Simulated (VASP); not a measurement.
# LiMg3 (Fm-3m) in VASP: single point with r2SCAN

Aim: the single point of LiMg3 with r2SCAN.

Program: VASP 6.6.1. These are calculated values, not measurements. Logs are shortened: lines on timing, memory, paths and dates and some standing lists are left out, and cuts for length are marked.

## 1. The cell of the first run

It takes space group Fm-3m (No. 225, cubic). Conventional cell: a = 6.967 Å, b = 6.967 Å, c = 6.967 Å, α = 90.00°, β = 90.00°, γ = 90.00°. Li (site symmetry m-3m) has 14 Mg at 3.02 to 3.48 Å within 4.0 Å. Within 4.0 Å of Mg (site symmetry m-3m) lie 8 Mg at 3.02 Å and 6 Li at 3.48 Å. Mg (site symmetry -43m) has 4 Li at 3.02 Å and 10 Mg at 3.02 to 3.48 Å within 4.0 Å.

## 2. Single point, r2SCAN

Contents of POSCAR:

```
LiMg3
1.0
    0.0000000000      3.4836853350      3.4836853350
    3.4836853350      0.0000000000      3.4836853350
    3.4836853350      3.4836853350      0.0000000000
Li Mg
1 3
Direct
    0.5000000000      0.5000000000      0.5000000000
    0.0000000000      0.0000000000      0.0000000000
    0.2500000000      0.2500000000      0.2500000000
    0.7500000000      0.7500000000      0.7500000000
```

Contents of INCAR.step1:

```
PREC = Accurate
ENCUT = 830
ISMEAR = 1
SIGMA = 0.1
LREAL = False
LASPH = True
NELM = 120
NBANDS = 12
GGA = PE
ALGO = Normal
EDIFF = 1E-5
LWAVE = True
LCHARG = False
GGA_COMPAT = False
```

Contents of INCAR.step2:

```
PREC = Accurate
ENCUT = 830
EDIFF = 1E-6
ISMEAR = 1
SIGMA = 0.1
LREAL = False
LASPH = True
NELM = 120
ALGO = Normal
ISIF = 2
LWAVE = False
LCHARG = True
METAGGA = R2SCAN
LMIXTAU = True
LELF = True
LVHAR = True
NBANDS = 12
ISTART = 1
GGA_COMPAT = False
```

Contents of KPOINTS:

```
regular mesh
0
Gamma
  6 6 6
```

Potentials or basis: VASP PAW PBE potentials, release 64 (Li_sv, Mg).

The run is started by

```console
cat potpaw_PBE.64/Li_sv/POTCAR potpaw_PBE.64/Mg/POTCAR > POTCAR
cp INCAR.step1 INCAR
mpirun -np 1 vasp_std > vasp.out
cp INCAR.step2 INCAR
mpirun -np 1 vasp_std > vasp.out
```

OUTCAR:

```text
PREC = Accurate
   ENCUT = 830
   EDIFF = 1E-6
   ISMEAR = 1
   LREAL = False
   LASPH = True
   NELM = 120
   ISIF = 2
   METAGGA = R2SCAN
   ISTART = 1

 ion  position               nearest neighbor table
   1  0.500  0.500  0.500-   3 3.02   3 3.02   3 3.02   3 3.02   4 3.02   4 3.02   4 3.02   4 3.02

   2  0.000  0.000  0.000-   4 3.02   4 3.02   4 3.02   3 3.02   4 3.02   3 3.02   3 3.02   3 3.02

   3  0.250  0.250  0.250-   2 3.02   2 3.02   2 3.02   1 3.02   2 3.02   1 3.02   1 3.02   1 3.02
                             4 3.48   4 3.48   4 3.48   4 3.48   4 3.48   4 3.48
   4  0.750  0.750  0.750-   1 3.02   1 3.02   1 3.02   1 3.02   2 3.02   2 3.02   2 3.02   2 3.02
                             3 3.48   3 3.48   3 3.48   3 3.48   3 3.48   3 3.48

  LATTYP: Found a face centered cubic cell.
 ALAT       =     6.9673706700

  Lattice vectors:

 A1 = (   0.0000000000,   3.4836853350,   3.4836853350)
 A2 = (   3.4836853350,   0.0000000000,   3.4836853350)
 A3 = (   3.4836853350,   3.4836853350,   0.0000000000)

Analysis of symmetry for initial positions (statically):
=====================================================================
 Subroutine PRICEL returns:
 Original cell was already a primitive cell.

 Routine SETGRP: Setting up the symmetry group for a
 face centered cubic supercell.

 Subroutine GETGRP returns: Found 48 space group operations
 (whereof 48 operations were pure point group operations)
 out of a pool of 48 trial point group operations.

The static configuration has the point symmetry O_h .

Analysis of symmetry for dynamics (positions and initial velocities):
=====================================================================
 Subroutine PRICEL returns:
 Original cell was already a primitive cell.

 Routine SETGRP: Setting up the symmetry group for a
 face centered cubic supercell.

 Subroutine GETGRP returns: Found 48 space group operations
 (whereof 48 operations were pure point group operations)
 out of a pool of 48 trial point group operations.

The dynamic configuration has the point symmetry O_h .

 Subroutine INISYM returns: Found 48 space group operations
 (whereof 48 operations are pure point group operations),
 and found     1 'primitive' translations

----------------------------------------------------------------------------------------

                                     Primitive cell

  volume of cell :      84.5565

  direct lattice vectors                    reciprocal lattice vectors
     0.000000000  3.483685335  3.483685335    -0.143526166  0.143526166  0.143526166
     3.483685335  0.000000000  3.483685335     0.143526166 -0.143526166  0.143526166
     3.483685335  3.483685335  0.000000000     0.143526166  0.143526166 -0.143526166

  length of vectors
     4.926675048  4.926675048  4.926675048     0.248594612  0.248594612  0.248594612

  position of ions in fractional coordinates (direct lattice)
     0.500000000  0.500000000  0.500000000
     0.000000000  0.000000000  0.000000000
     0.250000000  0.250000000  0.250000000
     0.750000000  0.750000000  0.750000000

  ion indices of the primitive-cell ions
   primitive index   ion index
                 1           1
                 2           2
                 3           3
                 4           4

----------------------------------------------------------------------------------------

 KPOINTS: regular mesh

Automatic generation of k-mesh.
 Grid dimensions read from file:
 generate k-points for:    6    6    6

 Generating k-lattice:

  Cartesian coordinates                     Fractional coordinates (reciprocal lattice)
    -0.023921028  0.023921028  0.023921028     0.166666667  0.000000000  0.000000000
     0.023921028 -0.023921028  0.023921028     0.000000000  0.166666667  0.000000000
     0.023921028  0.023921028 -0.023921028     0.000000000  0.000000000  0.166666667

  Length of vectors
     0.041432435  0.041432435  0.041432435

  Shift w.r.t. Gamma in fractional coordinates (k-lattice)
     0.000000000  0.000000000  0.000000000

 Subroutine IBZKPT returns following result:
 ===========================================

 Found     16 irreducible k-points:

 Following reciprocal coordinates:
            Coordinates               Weight
  0.000000  0.000000  0.000000      1.000000
  0.166667  0.000000  0.000000      8.000000
  0.333333  0.000000  0.000000      8.000000
  0.500000  0.000000  0.000000      4.000000
  0.166667  0.166667  0.000000      6.000000
  0.333333  0.166667  0.000000     24.000000
[... 8 lines left out ...]
 -0.333333  0.333333  0.166667     24.000000
 -0.333333  0.500000  0.166667     12.000000
   k-points           NKPTS =     16   k-points in BZ     NKDIM =     16   number of bands    NBANDS=     12
   number of dos      NEDOS =    301   number of ions     NIONS =      4
   total plane-waves  NPLWV = 110592
   dimension x,y,z NGX =    48 NGY =   48 NGZ =   48
   dimension x,y,z NGXF=    96 NGYF=   96 NGZF=   96
   ions per type =               1   3
   NGX,Y,Z   is equivalent  to a cutoff of  16.20, 16.20, 16.20 a.u.
   NGXF,Y,Z  is equivalent  to a cutoff of  32.39, 32.39, 32.39 a.u.
 SYSTEM =  unknown system
   PREC   = accura    normal or accurate (medium, high low for compatibility)
   ISTART =      1    job   : 0-new  1-cont  2-samecut
   ICHARG =      0    charge: 1-file 2-atom 10-const
   ISPIN  =      1    spin polarized calculation?
   LNONCOLLINEAR =      F non collinear calculations
   LSORBIT =      F    spin-orbit coupling
   LASPH  =      T    aspherical Exc in radial PAW
   ENCUT  =  830.0 eV  61.00 Ry    7.81 a.u.  11.57 11.57 11.57*2*pi/ulx,y,z
   NELM   =    120;   NELMIN=  2; NELMDL=  0     # of ELM steps
   EDIFF  = 0.1E-05   stopping-criterion for ELM
   LREAL  =      F    real-space projection
   EDIFFG = 0.1E-04   stopping-criterion for IOM
   NSW    =      0    number of steps for IOM
   IBRION =     -1    ionic relax: 0-MD 1-quasi-New 2-CG
   NFREE  =      0    steps in history (QN), initial steepest desc. (CG)
   ISIF   =      2    stress and relaxation
   ISYM   =      2    0-nonsym 1-usesym 2-fastsym
   POTIM  = 0.5000    time-step for ionic-motion
   TEBEG  =    0.0;   TEEND  =   0.0 temperature during run
   PSTRESS=    0.0 pullay stress
   NELECT =       9.0000    total number of electrons
   NUPDOWN=      -1.0000    fix difference up-down
   EMIN   =  10.00;   EMAX   =-10.00  energy-range for DOS
   EFERMI =   0.00;   METHOD = LEGACY
   ISMEAR =     1;   SIGMA  =   0.10  broadening in eV -4-tet -1-fermi 0-gaus
   EFERMI_NEDOS =   21; number of points for ismear=-14 and -15
   IALGO  =     38    algorithm
   IMIX   =      4    mixing-type and parameters
     AMIX     =   0.40;   BMIX     =  1.00
     AMIX_MAG =   1.60;   BMIX_MAG =  1.00
  volume/ion in A,a.u.               =      21.14       142.65
  Fermi-wavevector in a.u.,A,eV,Ry     =   0.775842  1.466129  8.189771  0.601931
  Thomas-Fermi vector in A             =   1.878195
   LORBIT       =      0    0 simple, 1 ext, 2 COOP (PROOUT), +10 PAW based schemes
   METAGGA = R2SCAN    functional components
   LHFCALC =     F    Hartree Fock is set to
   AEXX    =    0.0000 exact exchange contribution
   IVDW    =     0    specifies the selected vdW correction
   LEPSILON=     F    determine dielectric tensor
   LRPA    =     F    only Hartree local field effects (RPA)
 non-spin polarized calculation
 Methfessel and Paxton  Order N= 1 SIGMA  =   0.10
  energy-cutoff  :      830.00
  volume of cell :       84.56
 maximum number of plane-waves:      4621
 NGX is ok and might be reduce to    48
   NGX = 23   NGY = 23   NGZ = 23

 number of electron       8.9999998 magnetization

 Free energy of the ion-electron system (eV)
  ---------------------------------------------------
  ext. energy  EPLUGINS =         0.00000000
  ---------------------------------------------------
  free energy    TOTEN  =       -14.96401164 eV

  energy without entropy =      -14.96078249  energy(sigma->0) =      -14.96293526

 E-fermi :   2.4604     XC(G=0):  -8.8670

 val. band max:        2.4458359130   @ k =   0.3333   0.3333   0.0000
 cond. band min:       2.5015343727   @ k =   0.3333   0.1667   0.0000
 fundamental gap:      0.0556984597
 Fermi energy:         2.4603597393

 k-point     1 :       0.0000    0.0000    0.0000
  band No.  band energies     occupation
      1     -45.6324      2.00000
      2      -4.4889      2.00000
      3       4.1701     -0.00000
      4       4.1701     -0.00000
      5       4.1701     -0.00000
      6       4.2611     -0.00000
      7       4.2611     -0.00000
      8       4.2611     -0.00000
      9       6.8742      0.00000
     10       7.2400      0.00000
     11       7.2400      0.00000
     12       7.2401      0.00000

 k-point     2 :       0.1667    0.0000    0.0000
  band No.  band energies     occupation
      1     -45.6324      2.00000
      2      -4.2301      2.00000
      3       1.8778      2.00000
      4       3.4454     -0.00000
      5       3.4454     -0.00000
      6       5.2015      0.00000
      7       5.4086      0.00000
      8       5.4086      0.00000
      9       5.6244      0.00000
     10       5.6244      0.00000
     11       6.8903      0.00000
     12       8.1984      0.00000

 k-point     3 :       0.3333    0.0000    0.0000
  band No.  band energies     occupation
      1     -45.6324      2.00000
      2      -3.4647      2.00000
      3      -0.3099      2.00000
      4       3.1894     -0.00000
      5       3.1894     -0.00000
      6       4.2316     -0.00000
      7       4.2316     -0.00000
      8       5.0686      0.00000
      9       6.5853      0.00000
     10       7.3058      0.00000
     11       7.3058      0.00000
     12       9.9348      0.00000
[... 166 lines left out ...]
 k-point    15 :      -0.3333    0.3333    0.1667
  band No.  band energies     occupation
      1     -45.6324      2.00000
      2      -1.7627      2.00000
      3      -1.2163      2.00000
      4       0.3573      2.00000
      5       0.9248      2.00000
      6       4.6802      0.00000
      7       5.0049      0.00000
      8       6.7508      0.00000
      9       6.9505      0.00000
     10       8.6536      0.00000
     11       9.2702      0.00000
     12      10.5583      0.00000

 k-point    16 :      -0.3333    0.5000    0.1667
  band No.  band energies     occupation
      1     -45.6324      2.00000
      2      -1.2650      2.00000
      3      -1.0022      2.00000
      4      -0.2100      2.00000
      5       0.4457      2.00000
      6       4.1125     -0.00000
      7       4.5941      0.00000
      8       7.0996      0.00000
      9       7.3383      0.00000
     10      10.2819      0.00000
     11      10.4405      0.00000
     12      11.2910      0.00000

------------------------ aborting loop because EDIFF is reached ----------------------------------------

  FORCE on cell =-STRESS in cart. coord.  units (eV):
  Direction    XX          YY          ZZ          XY          YZ          ZX
  --------------------------------------------------------------------------------------
  -------------------------------------------------------------------------------------
  Total        0.1460884      0.1460884      0.1460884      0.0000000      0.0000000      0.0000000
  in kB        2.7680864      2.7680864      2.7680864      0.0000000      0.0000000      0.0000000
  external PRESSURE =       2.7680864 kB  Pullay stress =       0.0000000 kB

 VOLUME and BASIS-vectors are now :
 -----------------------------------------------------------------------------
  energy-cutoff  :      830.00
  volume of cell :       84.56
      direct lattice vectors                 reciprocal lattice vectors
     0.000000000  3.483685335  3.483685335    -0.143526166  0.143526166  0.143526166
     3.483685335  0.000000000  3.483685335     0.143526166 -0.143526166  0.143526166
     3.483685335  3.483685335  0.000000000     0.143526166  0.143526166 -0.143526166

 POSITION                                       TOTAL-FORCE (eV/Angst)
 -----------------------------------------------------------------------------------
      3.48369      3.48369      3.48369         0.000000      0.000000      0.000000
      0.00000      0.00000      0.00000         0.000000      0.000000      0.000000
      1.74184      1.74184      1.74184         0.000000      0.000000      0.000000
      5.22553      5.22553      5.22553        -0.000000     -0.000000     -0.000000
 -----------------------------------------------------------------------------------
    total drift:                               -0.000000     -0.000000     -0.000000

  FREE ENERGIE OF THE ION-ELECTRON SYSTEM (eV)
  ---------------------------------------------------
  free  energy   TOTEN  =       -14.9640116395 eV

  energy  without entropy=      -14.9607824879  energy(sigma->0) =      -14.96293526
```

It took 3.7 min on 1 thread of Intel Xeon 8259CL, shared host; peak memory 0.33 GiB.

What came out:

```
Free energy            : -14.9640 eV
Pressure               : 0.3 GPa
Band gap on the k mesh : zero (an odd number of electrons rules out a gap without spin polarisation)
```

Caveat: the PAW data sets were made with another functional, which shifts forces and pressure a little.

The gap in the log of VASP goes by the Fermi energy; the results here count the filled bands.